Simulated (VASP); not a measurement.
# AgS2 (P-3m1) in VASP: notebook

AgS2 is run at these levels: PBE; tasks: single point, relaxation of cell and atoms.

Everything below comes from runs of VASP 6.6.1. Logs are shortened: lines on timing, memory, paths and dates and some standing lists are left out, and cuts for length are marked.

### 1 The cell of the first run

It takes space group P-3m1 (No. 164, trigonal). Conventional cell: a = 3.734 Å, b = 3.734 Å, c = 4.512 Å, α = 90.00°, β = 90.00°, γ = 120.00°. Ag (site symmetry -3m) has 6 S at 2.55 Å within 3.4 Å. S (site symmetry 3m) has 3 Ag at 2.55 Å and 6 S at 2.80 to 3.47 Å within 3.5 Å.

### 2 Single point, PBE

INCAR reads:

```
SYSTEM = AgS2
PREC     = Accurate       ! precision mode
ENCUT    = 520            ! plane-wave cutoff, eV
EDIFF    = 1E-6           ! SCF threshold, eV
ISMEAR   = 0              ! smearing method
SIGMA    = 0.1            ! smearing width, eV
LREAL    = .False.        ! projectors in reciprocal space
LASPH    = .True.         ! aspherical terms in the spheres
NELM     = 100            ! most SCF steps
ALGO     = Normal         ! electronic algorithm
ISIF     = 2              ! what is computed and relaxed
LWAVE    = .False.        ! write WAVECAR
LCHARG   = .False.        ! write CHGCAR
GGA      = PE             ! functional
NBANDS   = 18             ! bands
```

KPOINTS reads:

```
regular mesh
0
Gamma
  15 15 10
  0 0 0
```

POSCAR reads:

```
AgS2
1.0
    3.7338082348      0.0000000000      0.0000000000
   -1.8669041174      3.2335727842      0.0000000000
    0.0000000000      0.0000000000      4.5124223370
Ag S
1 2
Direct
    0.0000000000      0.0000000000      0.0000000000
    0.3333333333      0.6666666667      0.3018414283
    0.6666666667      0.3333333333      0.6981585717
```

Potentials or basis: VASP PAW PBE potentials, release 64 (Ag, S).

Run with:

```sh
cat potpaw_PBE.64/Ag/POTCAR potpaw_PBE.64/S/POTCAR > POTCAR
mpirun -np 1 vasp_std > vasp.out
```

OUTCAR:

```text
SYSTEM = AgS2
   PREC = Accurate
   ENCUT = 520
   EDIFF = 1E-6
   ISMEAR = 0
   LREAL = .False.
   LASPH = .True.
   NELM = 100
   ISIF = 2
   GGA = PE

 ion  position               nearest neighbor table
   1  0.000  0.000  0.000-   2 2.55   3 2.55   3 2.55   2 2.55   3 2.55   2 2.55
   2  0.333  0.667  0.302-   1 2.55   1 2.55   1 2.55
   3  0.667  0.333  0.698-   1 2.55   1 2.55   1 2.55

  LATTYP: Found a hexagonal cell.
 ALAT       =     3.7338082348
 C/A-ratio  =     1.2085308225

  Lattice vectors:

 A1 = (   3.7338082348,   0.0000000000,   0.0000000000)
 A2 = (  -1.8669041174,   3.2335727842,   0.0000000000)
 A3 = (   0.0000000000,   0.0000000000,   4.5124223370)

Analysis of symmetry for initial positions (statically):
=====================================================================
 Subroutine PRICEL returns:
 Original cell was already a primitive cell.

 Routine SETGRP: Setting up the symmetry group for a
 hexagonal supercell.

 Subroutine GETGRP returns: Found 12 space group operations
 (whereof 12 operations were pure point group operations)
 out of a pool of 24 trial point group operations.

The static configuration has the point symmetry D_3d.

Analysis of symmetry for dynamics (positions and initial velocities):
=====================================================================
 Subroutine PRICEL returns:
 Original cell was already a primitive cell.

 Routine SETGRP: Setting up the symmetry group for a
 hexagonal supercell.

 Subroutine GETGRP returns: Found 12 space group operations
 (whereof 12 operations were pure point group operations)
 out of a pool of 24 trial point group operations.

The dynamic configuration has the point symmetry D_3d.

 Subroutine INISYM returns: Found 12 space group operations
 (whereof 12 operations are pure point group operations),
 and found     1 'primitive' translations

----------------------------------------------------------------------------------------

                                     Primitive cell

  volume of cell :      54.4809

  direct lattice vectors                    reciprocal lattice vectors
     3.733808235  0.000000000  0.000000000     0.267823074  0.154627724  0.000000000
    -1.866904117  3.233572784  0.000000000     0.000000000  0.309255448  0.000000000
     0.000000000  0.000000000  4.512422337     0.000000000  0.000000000  0.221610462

  length of vectors
     3.733808235  3.733808235  4.512422337     0.309255448  0.309255448  0.221610462

  position of ions in fractional coordinates (direct lattice)
     0.000000000  0.000000000  0.000000000
     0.333333333  0.666666667  0.301841428
     0.666666667  0.333333333  0.698158572

  ion indices of the primitive-cell ions
   primitive index   ion index
                 1           1
                 2           2
                 3           3

----------------------------------------------------------------------------------------

 KPOINTS: regular mesh

Automatic generation of k-mesh.
 Grid dimensions read from file:
 generate k-points for:   15   15   10

 Generating k-lattice:

  Cartesian coordinates                     Fractional coordinates (reciprocal lattice)
     0.017854872  0.010308515  0.000000000     0.066666667  0.000000000  0.000000000
     0.000000000  0.020617030  0.000000000     0.000000000  0.066666667  0.000000000
     0.000000000  0.000000000  0.022161046     0.000000000  0.000000000  0.100000000

  Length of vectors
     0.020617030  0.020617030  0.022161046

  Shift w.r.t. Gamma in fractional coordinates (k-lattice)
     0.000000000  0.000000000  0.000000000

 Subroutine IBZKPT returns following result:
 ===========================================

 Found    238 irreducible k-points:

 Following reciprocal coordinates:
            Coordinates               Weight
  0.000000  0.000000  0.000000      1.000000
  0.066667  0.000000  0.000000      6.000000
  0.133333  0.000000  0.000000      6.000000
  0.200000 -0.000000  0.000000      6.000000
  0.266667  0.000000  0.000000      6.000000
  0.333333  0.000000  0.000000      6.000000
[... 16 lines left out ...]
  0.333333  0.200000  0.000000     12.000000
  0.400000  0.200000  0.000000      6.000000
 [... further k-points ...]
   k-points           NKPTS =    238   k-points in BZ     NKDIM =    238   number of bands    NBANDS=     18
   number of dos      NEDOS =    301   number of ions     NIONS =      3
   total plane-waves  NPLWV =  28224
   dimension x,y,z NGX =    28 NGY =   28 NGZ =   36
   dimension x,y,z NGXF=    56 NGYF=   56 NGZF=   72
   ions per type =               1   2
   NGX,Y,Z   is equivalent  to a cutoff of  12.47, 12.47, 13.26 a.u.
   NGXF,Y,Z  is equivalent  to a cutoff of  24.93, 24.93, 26.53 a.u.
 SYSTEM =  AgS2
   PREC   = accura    normal or accurate (medium, high low for compatibility)
   ISTART =      0    job   : 0-new  1-cont  2-samecut
   ICHARG =      2    charge: 1-file 2-atom 10-const
   ISPIN  =      1    spin polarized calculation?
   LNONCOLLINEAR =      F non collinear calculations
   LSORBIT =      F    spin-orbit coupling
   LASPH  =      T    aspherical Exc in radial PAW
   ENCUT  =  520.0 eV  38.22 Ry    6.18 a.u.   6.94  6.94  8.39*2*pi/ulx,y,z
   NELM   =    100;   NELMIN=  2; NELMDL= -5     # of ELM steps
   EDIFF  = 0.1E-05   stopping-criterion for ELM
   LREAL  =      F    real-space projection
   EDIFFG = 0.1E-04   stopping-criterion for IOM
   NSW    =      0    number of steps for IOM
   IBRION =     -1    ionic relax: 0-MD 1-quasi-New 2-CG
   NFREE  =      0    steps in history (QN), initial steepest desc. (CG)
   ISIF   =      2    stress and relaxation
   ISYM   =      2    0-nonsym 1-usesym 2-fastsym
   POTIM  = 0.5000    time-step for ionic-motion
   TEBEG  =    0.0;   TEEND  =   0.0 temperature during run
   PSTRESS=    0.0 pullay stress
   NELECT =      23.0000    total number of electrons
   NUPDOWN=      -1.0000    fix difference up-down
   EMIN   =  10.00;   EMAX   =-10.00  energy-range for DOS
   EFERMI =   0.00;   METHOD = LEGACY
   ISMEAR =     0;   SIGMA  =   0.10  broadening in eV -4-tet -1-fermi 0-gaus
   EFERMI_NEDOS =   21; number of points for ismear=-14 and -15
   IALGO  =     38    algorithm
   IMIX   =      4    mixing-type and parameters
     AMIX     =   0.40;   BMIX     =  1.00
     AMIX_MAG =   1.60;   BMIX_MAG =  1.00
  volume/ion in A,a.u.               =      18.16       122.55
  Fermi-wavevector in a.u.,A,eV,Ry     =   1.228106  2.320784 20.520922  1.508245
  Thomas-Fermi vector in A             =   2.363044
   LORBIT       =      0    0 simple, 1 ext, 2 COOP (PROOUT), +10 PAW based schemes
   GGA     = PE    functional components
   LHFCALC =     F    Hartree Fock is set to
   AEXX    =    0.0000 exact exchange contribution
   IVDW    =     0    specifies the selected vdW correction
   LEPSILON=     F    determine dielectric tensor
   LRPA    =     F    only Hartree local field effects (RPA)
 non-spin polarized calculation
 Gauss-broadening in eV      SIGMA  =   0.10
  energy-cutoff  :      520.00
  volume of cell :       54.48
 maximum number of plane-waves:      1487
   NGX = 13   NGY = 13   NGZ = 17

 number of electron      22.9999998 magnetization

 Free energy of the ion-electron system (eV)
  ---------------------------------------------------
  ext. energy  EPLUGINS =         0.00000000
  ---------------------------------------------------
  free energy    TOTEN  =        -9.96988448 eV

  energy without entropy =       -9.96204483  energy(sigma->0) =       -9.96596465

 E-fermi :   6.1568     XC(G=0): -10.7651

 val. band max:        6.1564128023   @ k =   0.2667   0.0667   0.4000
 cond. band min:       6.1603591534   @ k =   0.4000   0.0000   0.0000
 fundamental gap:      0.0039463510
 Fermi energy:         6.1567939282

 k-point     1 :       0.0000    0.0000    0.0000
  band No.  band energies     occupation
      1      -8.3418      2.00000
      2      -4.9093      2.00000
      3       0.0297      2.00000
      4       0.4535      2.00000
      5       0.4535      2.00000
      6       1.7425      2.00000
[... 10 lines left out ...]
     17      14.2795      0.00000
     18      17.5590      0.00000

 k-point     2 :       0.0667    0.0000    0.0000
  band No.  band energies     occupation
      1      -8.2996      2.00000
      2      -4.9418      2.00000
      3       0.0766      2.00000
      4       0.4747      2.00000
      5       0.5083      2.00000
      6       1.7227      2.00000
[... 10 lines left out ...]
     17      14.3742      0.00000
     18      17.1320      0.00000

 k-point     3 :       0.1333    0.0000    0.0000
  band No.  band energies     occupation
      1      -8.1751      2.00000
      2      -5.0355      2.00000
      3       0.2090      2.00000
      4       0.5353      2.00000
      5       0.6672      2.00000
      6       1.6576      2.00000
[... 10 lines left out ...]
     17      14.6273      0.00000
     18      16.3954      0.00000

 k-point     4 :       0.2000   -0.0000    0.0000
  band No.  band energies     occupation
      1      -7.9747      2.00000
      2      -5.1809      2.00000
      3       0.4046      2.00000
      4       0.6257      2.00000
      5       0.9015      2.00000
      6       1.5269      2.00000
[... 375 lines left out ...]
      4       0.7681      2.00000
      5       1.0855      2.00000
      6       1.3974      2.00000
[... 10 lines left out ...]
     17      14.9815      0.00000
     18      16.1905      0.00000

 k-point    23 :       0.3333    0.2000    0.0000
  band No.  band energies     occupation
      1      -6.7610      2.00000
      2      -6.0094      2.00000
      3       0.3060      2.00000
      4       0.6325      2.00000
      5       1.0760      2.00000
      6       1.3937      2.00000
[... 10 lines left out ...]
     17      14.9924      0.00000
     18      16.5578      0.00000

 k-point    24 :       0.4000    0.2000    0.0000
  band No.  band energies     occupation
      1      -6.6092      2.00000
      2      -6.1327      2.00000
      3       0.2069      2.00000
      4       0.6119      2.00000
      5       1.0725      2.00000
      6       1.3876      2.00000
[... 10 lines left out ...]
     17      15.0172      0.00000
     18      16.7419      0.00000

 [... further k-points ...]

------------------------ aborting loop because EDIFF is reached ----------------------------------------

  FORCE on cell =-STRESS in cart. coord.  units (eV):
  Direction    XX          YY          ZZ          XY          YZ          ZX
  --------------------------------------------------------------------------------------
  -------------------------------------------------------------------------------------
  Total       -0.0525797     -0.0525797     -0.0670401      0.0000000     -0.0000000      0.0000000
  in kB       -1.5462675     -1.5462675     -1.9715181      0.0000000     -0.0000000      0.0000000
  external PRESSURE =      -1.6880177 kB  Pullay stress =       0.0000000 kB

 VOLUME and BASIS-vectors are now :
 -----------------------------------------------------------------------------
  energy-cutoff  :      520.00
  volume of cell :       54.48
      direct lattice vectors                 reciprocal lattice vectors
     3.733808235  0.000000000  0.000000000     0.267823074  0.154627724  0.000000000
    -1.866904117  3.233572784  0.000000000     0.000000000  0.309255448  0.000000000
     0.000000000  0.000000000  4.512422337     0.000000000  0.000000000  0.221610462

 POSITION                                       TOTAL-FORCE (eV/Angst)
 -----------------------------------------------------------------------------------
      0.00000      0.00000      0.00000         0.000000      0.000000      0.000000
     -0.00000      2.15572      1.36204        -0.000000     -0.000000     -0.005997
      1.86690      1.07786      3.15039         0.000000      0.000000      0.005997
 -----------------------------------------------------------------------------------
    total drift:                               -0.000000     -0.000000     -0.000000

  FREE ENERGIE OF THE ION-ELECTRON SYSTEM (eV)
  ---------------------------------------------------
  free  energy   TOTEN  =        -9.9698844839 eV

  energy  without entropy=       -9.9620448250  energy(sigma->0) =       -9.96596465
```

Run time: 3.9 min. Hardware: 1 thread of AMD EPYC 7R43 (Zen 3), shared host; peak memory 0.3 GiB.

Results:

| Quantity | Value |
| --- | --- |
| Free energy | -9.9699 eV |
| Pressure | -0.2 GPa |
| Largest force | 0.006 eV/Å |
| Band gap on the k mesh | zero (an odd number of electrons rules out a gap without spin polarisation) |

Forces on the atoms (eV/Å):
```
Ag   0.000  0.000  0.000
S    0.000  0.000 -0.006
S    0.000  0.000  0.006
```

Caveat: an odd number of electrons without spin polarisation forces a metal; a magnetic or distorted state may lie lower.

### 3 Relaxation of cell and atoms, PBE

This run uses another cell than the first one, of 18.12 Å³/atom.

INCAR reads:

```
SYSTEM = AgS2
  PREC = Accurate
  ENCUT = 600
  EDIFF = 1E-6
  ISMEAR = 0
  SIGMA = 0.1
  LREAL = .FALSE.
  LASPH = .TRUE.
  NELM = 100
  ALGO = Normal
  ISIF = 3
  LWAVE = .FALSE.
  LCHARG = .FALSE.
  GGA = PE
  IBRION = 2
  NSW = 80
  EDIFFG = -0.01
```

KPOINTS reads:

```
regular mesh
0
G
  15 15 10
  0 0 0
```

POSCAR reads:

```
AgS2
1.0
    3.7302947113      0.0000000000      0.0000000000
   -1.8651473557      3.2305299836      0.0000000000
    0.0000000000      0.0000000000      4.5116415863
Ag S
1 2
Direct
    0.0000000000      0.0000000000      0.0000000000
    0.3333333333      0.6666666667      0.3028711165
    0.6666666667      0.3333333333      0.6971288835
```

Potentials or basis: VASP PAW PBE potentials, release 64 (Ag, S).

Run with:

```sh
cat potpaw_PBE.64/Ag/POTCAR potpaw_PBE.64/S/POTCAR > POTCAR
mpirun -np 1 vasp_std > vasp.out
```

OUTCAR:

```text
SYSTEM = AgS2
   PREC = Accurate
   ENCUT = 600
   EDIFF = 1E-6
   ISMEAR = 0
   LREAL = .FALSE.
   LASPH = .TRUE.
   NELM = 100
   ISIF = 3
   GGA = PE
   IBRION = 2
   NSW = 80
   EDIFFG = -0.01

 ion  position               nearest neighbor table
   1  0.000  0.000  0.000-   2 2.55   3 2.55   3 2.55   2 2.55   3 2.55   2 2.55
   2  0.333  0.667  0.303-   1 2.55   1 2.55   1 2.55   3 2.79   3 2.79   3 2.79
   3  0.667  0.333  0.697-   1 2.55   1 2.55   1 2.55   2 2.79   2 2.79   2 2.79

  LATTYP: Found a hexagonal cell.
 ALAT       =     3.7302947113
 C/A-ratio  =     1.2094598243

  Lattice vectors:

 A1 = (   3.7302947113,   0.0000000000,   0.0000000000)
 A2 = (  -1.8651473557,   3.2305299836,   0.0000000000)
 A3 = (   0.0000000000,   0.0000000000,   4.5116415863)

Analysis of symmetry for initial positions (statically):
=====================================================================
 Subroutine PRICEL returns:
 Original cell was already a primitive cell.

 Routine SETGRP: Setting up the symmetry group for a
 hexagonal supercell.

 Subroutine GETGRP returns: Found 12 space group operations
 (whereof 12 operations were pure point group operations)
 out of a pool of 24 trial point group operations.

The static configuration has the point symmetry D_3d.

[... 348 lines left out ...]

 number of electron      22.9999997 magnetization

 Free energy of the ion-electron system (eV)
  ---------------------------------------------------
  ext. energy  EPLUGINS =         0.00000000
  ---------------------------------------------------
  free energy    TOTEN  =        -9.96978534 eV

  energy without entropy =       -9.96196717  energy(sigma->0) =       -9.96587626

 E-fermi :   6.1877     XC(G=0): -10.7762

 val. band max:        6.1867237841   @ k =  -0.1333   0.3333   0.2000
 cond. band min:       6.1902611718   @ k =   0.4000   0.0000   0.0000
 fundamental gap:      0.0035373877
 Fermi energy:         6.1876647747

 k-point     1 :       0.0000    0.0000    0.0000
  band No.  band energies     occupation
      1      -8.3283      2.00000
      2      -4.8820      2.00000
      3       0.0424      2.00000
      4       0.4666      2.00000
      5       0.4666      2.00000
      6       1.7613      2.00000
      7       1.7613      2.00000
      8       3.1218      2.00000
      9       5.6188      2.00000
     10       5.6188      2.00000
     11       5.6442      2.00000
     12       5.6442      2.00000
     13       6.7295      0.00000
     14      10.9932      0.00000
[... 401 lines left out ...]
      2      -6.1121      2.00000
      3       0.2212      2.00000
      4       0.6274      2.00000
      5       1.0891      2.00000
      6       1.4057      2.00000
      7       1.8106      2.00000
      8       2.1431      2.00000
      9       3.5811      2.00000
     10       4.5085      2.00000
     11       4.5733      2.00000
     12       5.3267      2.00000
     13       6.4806      0.00003
     14      11.1185      0.00000
     15      13.0262      0.00000

 [... further k-points ...]

------------------------ aborting loop because EDIFF is reached ----------------------------------------

  FORCE on cell =-STRESS in cart. coord.  units (eV):
  Direction    XX          YY          ZZ          XY          YZ          ZX
  --------------------------------------------------------------------------------------
  -------------------------------------------------------------------------------------
  Total        0.0202667      0.0202667      0.0003884     -0.0000000     -0.0000000     -0.0000000
  in kB        0.5973269      0.5973269      0.0114464     -0.0000000     -0.0000000     -0.0000000
  external PRESSURE =       0.4020334 kB  Pullay stress =       0.0000000 kB
[... 18 lines left out ...]
  FREE ENERGIE OF THE ION-ELECTRON SYSTEM (eV)
  ---------------------------------------------------
  free  energy   TOTEN  =        -9.9697853439 eV

  energy  without entropy=       -9.9619671689  energy(sigma->0) =       -9.96587626

 reached required accuracy - stopping structural energy minimisation
```

Wall time 12 min (1 thread of AMD EPYC 7R43 (Zen 3), shared host); peak memory 0.32 GiB.

What came out:

| Quantity | Value |
| --- | --- |
| Free energy | -9.9698 eV |
| Relaxed volume | 18.12 Å³/atom |
| Relaxed cell | a = 3.732 Å, b = 3.732 Å, c = 4.508 Å, α = 90.00°, β = 90.00°, γ = 120.00° |
| Space group after relaxing (to 0.1 Å) | P-3m1 (No. 164) |
| Energy gained by relaxing | 0.1 meV/atom |
| Ionic steps | 6 |
| Pressure after relaxing | 0.0 GPa |
| Largest force after relaxing | 0.005 eV/Å |
| Band gap on the k mesh | zero (an odd number of electrons rules out a gap without spin polarisation) |

Forces on the atoms (eV/Å):
```
Ag   0.000  0.000  0.000
S    0.000  0.000  0.005
S    0.000  0.000 -0.005
```

The path:
```csv
step,energy change (eV),largest force (eV/Å),pressure (GPa),volume (Å³)
1,0.0000,0.0310,-0.06,54.37
2,-0.0001,0.0174,0.08,54.32
3,-0.0001,0.0147,0.08,54.30
4,-0.0001,0.0086,0.13,54.28
5,-0.0001,0.0021,0.08,54.32
6,-0.0002,0.0048,0.04,54.36
```

Final structure:
```cif
data_structure
_symmetry_space_group_name_H-M 'P 1'
_symmetry_Int_Tables_number 1
_cell_length_a 3.7315
_cell_length_b 3.7315
_cell_length_c 4.5080
_cell_angle_alpha 90.000
_cell_angle_beta 90.000
_cell_angle_gamma 120.000
_cell_volume 54.36
loop_
_atom_site_label
_atom_site_type_symbol
_atom_site_fract_x
_atom_site_fract_y
_atom_site_fract_z
_atom_site_occupancy
Ag1 Ag 0.00000 0.00000 0.00000 1
S1 S 0.33333 0.66667 0.30172 1
S2 S 0.66667 0.33333 0.69828 1
```

Levels at points of the mesh, in eV from the Fermi level:
```csv
k point,band 9,band 10,band 11,band 12,band 13,band 14
"(0.00, 0.00, 0.00)",-0.57,-0.57,-0.54,-0.54,0.54,4.81
"(0.00, 0.00, 0.50)",-1.83,-1.83,-1.78,1.11,1.11,6.14
```

Caveat: an odd number of electrons without spin polarisation forces a metal; a magnetic or distorted state may lie lower.
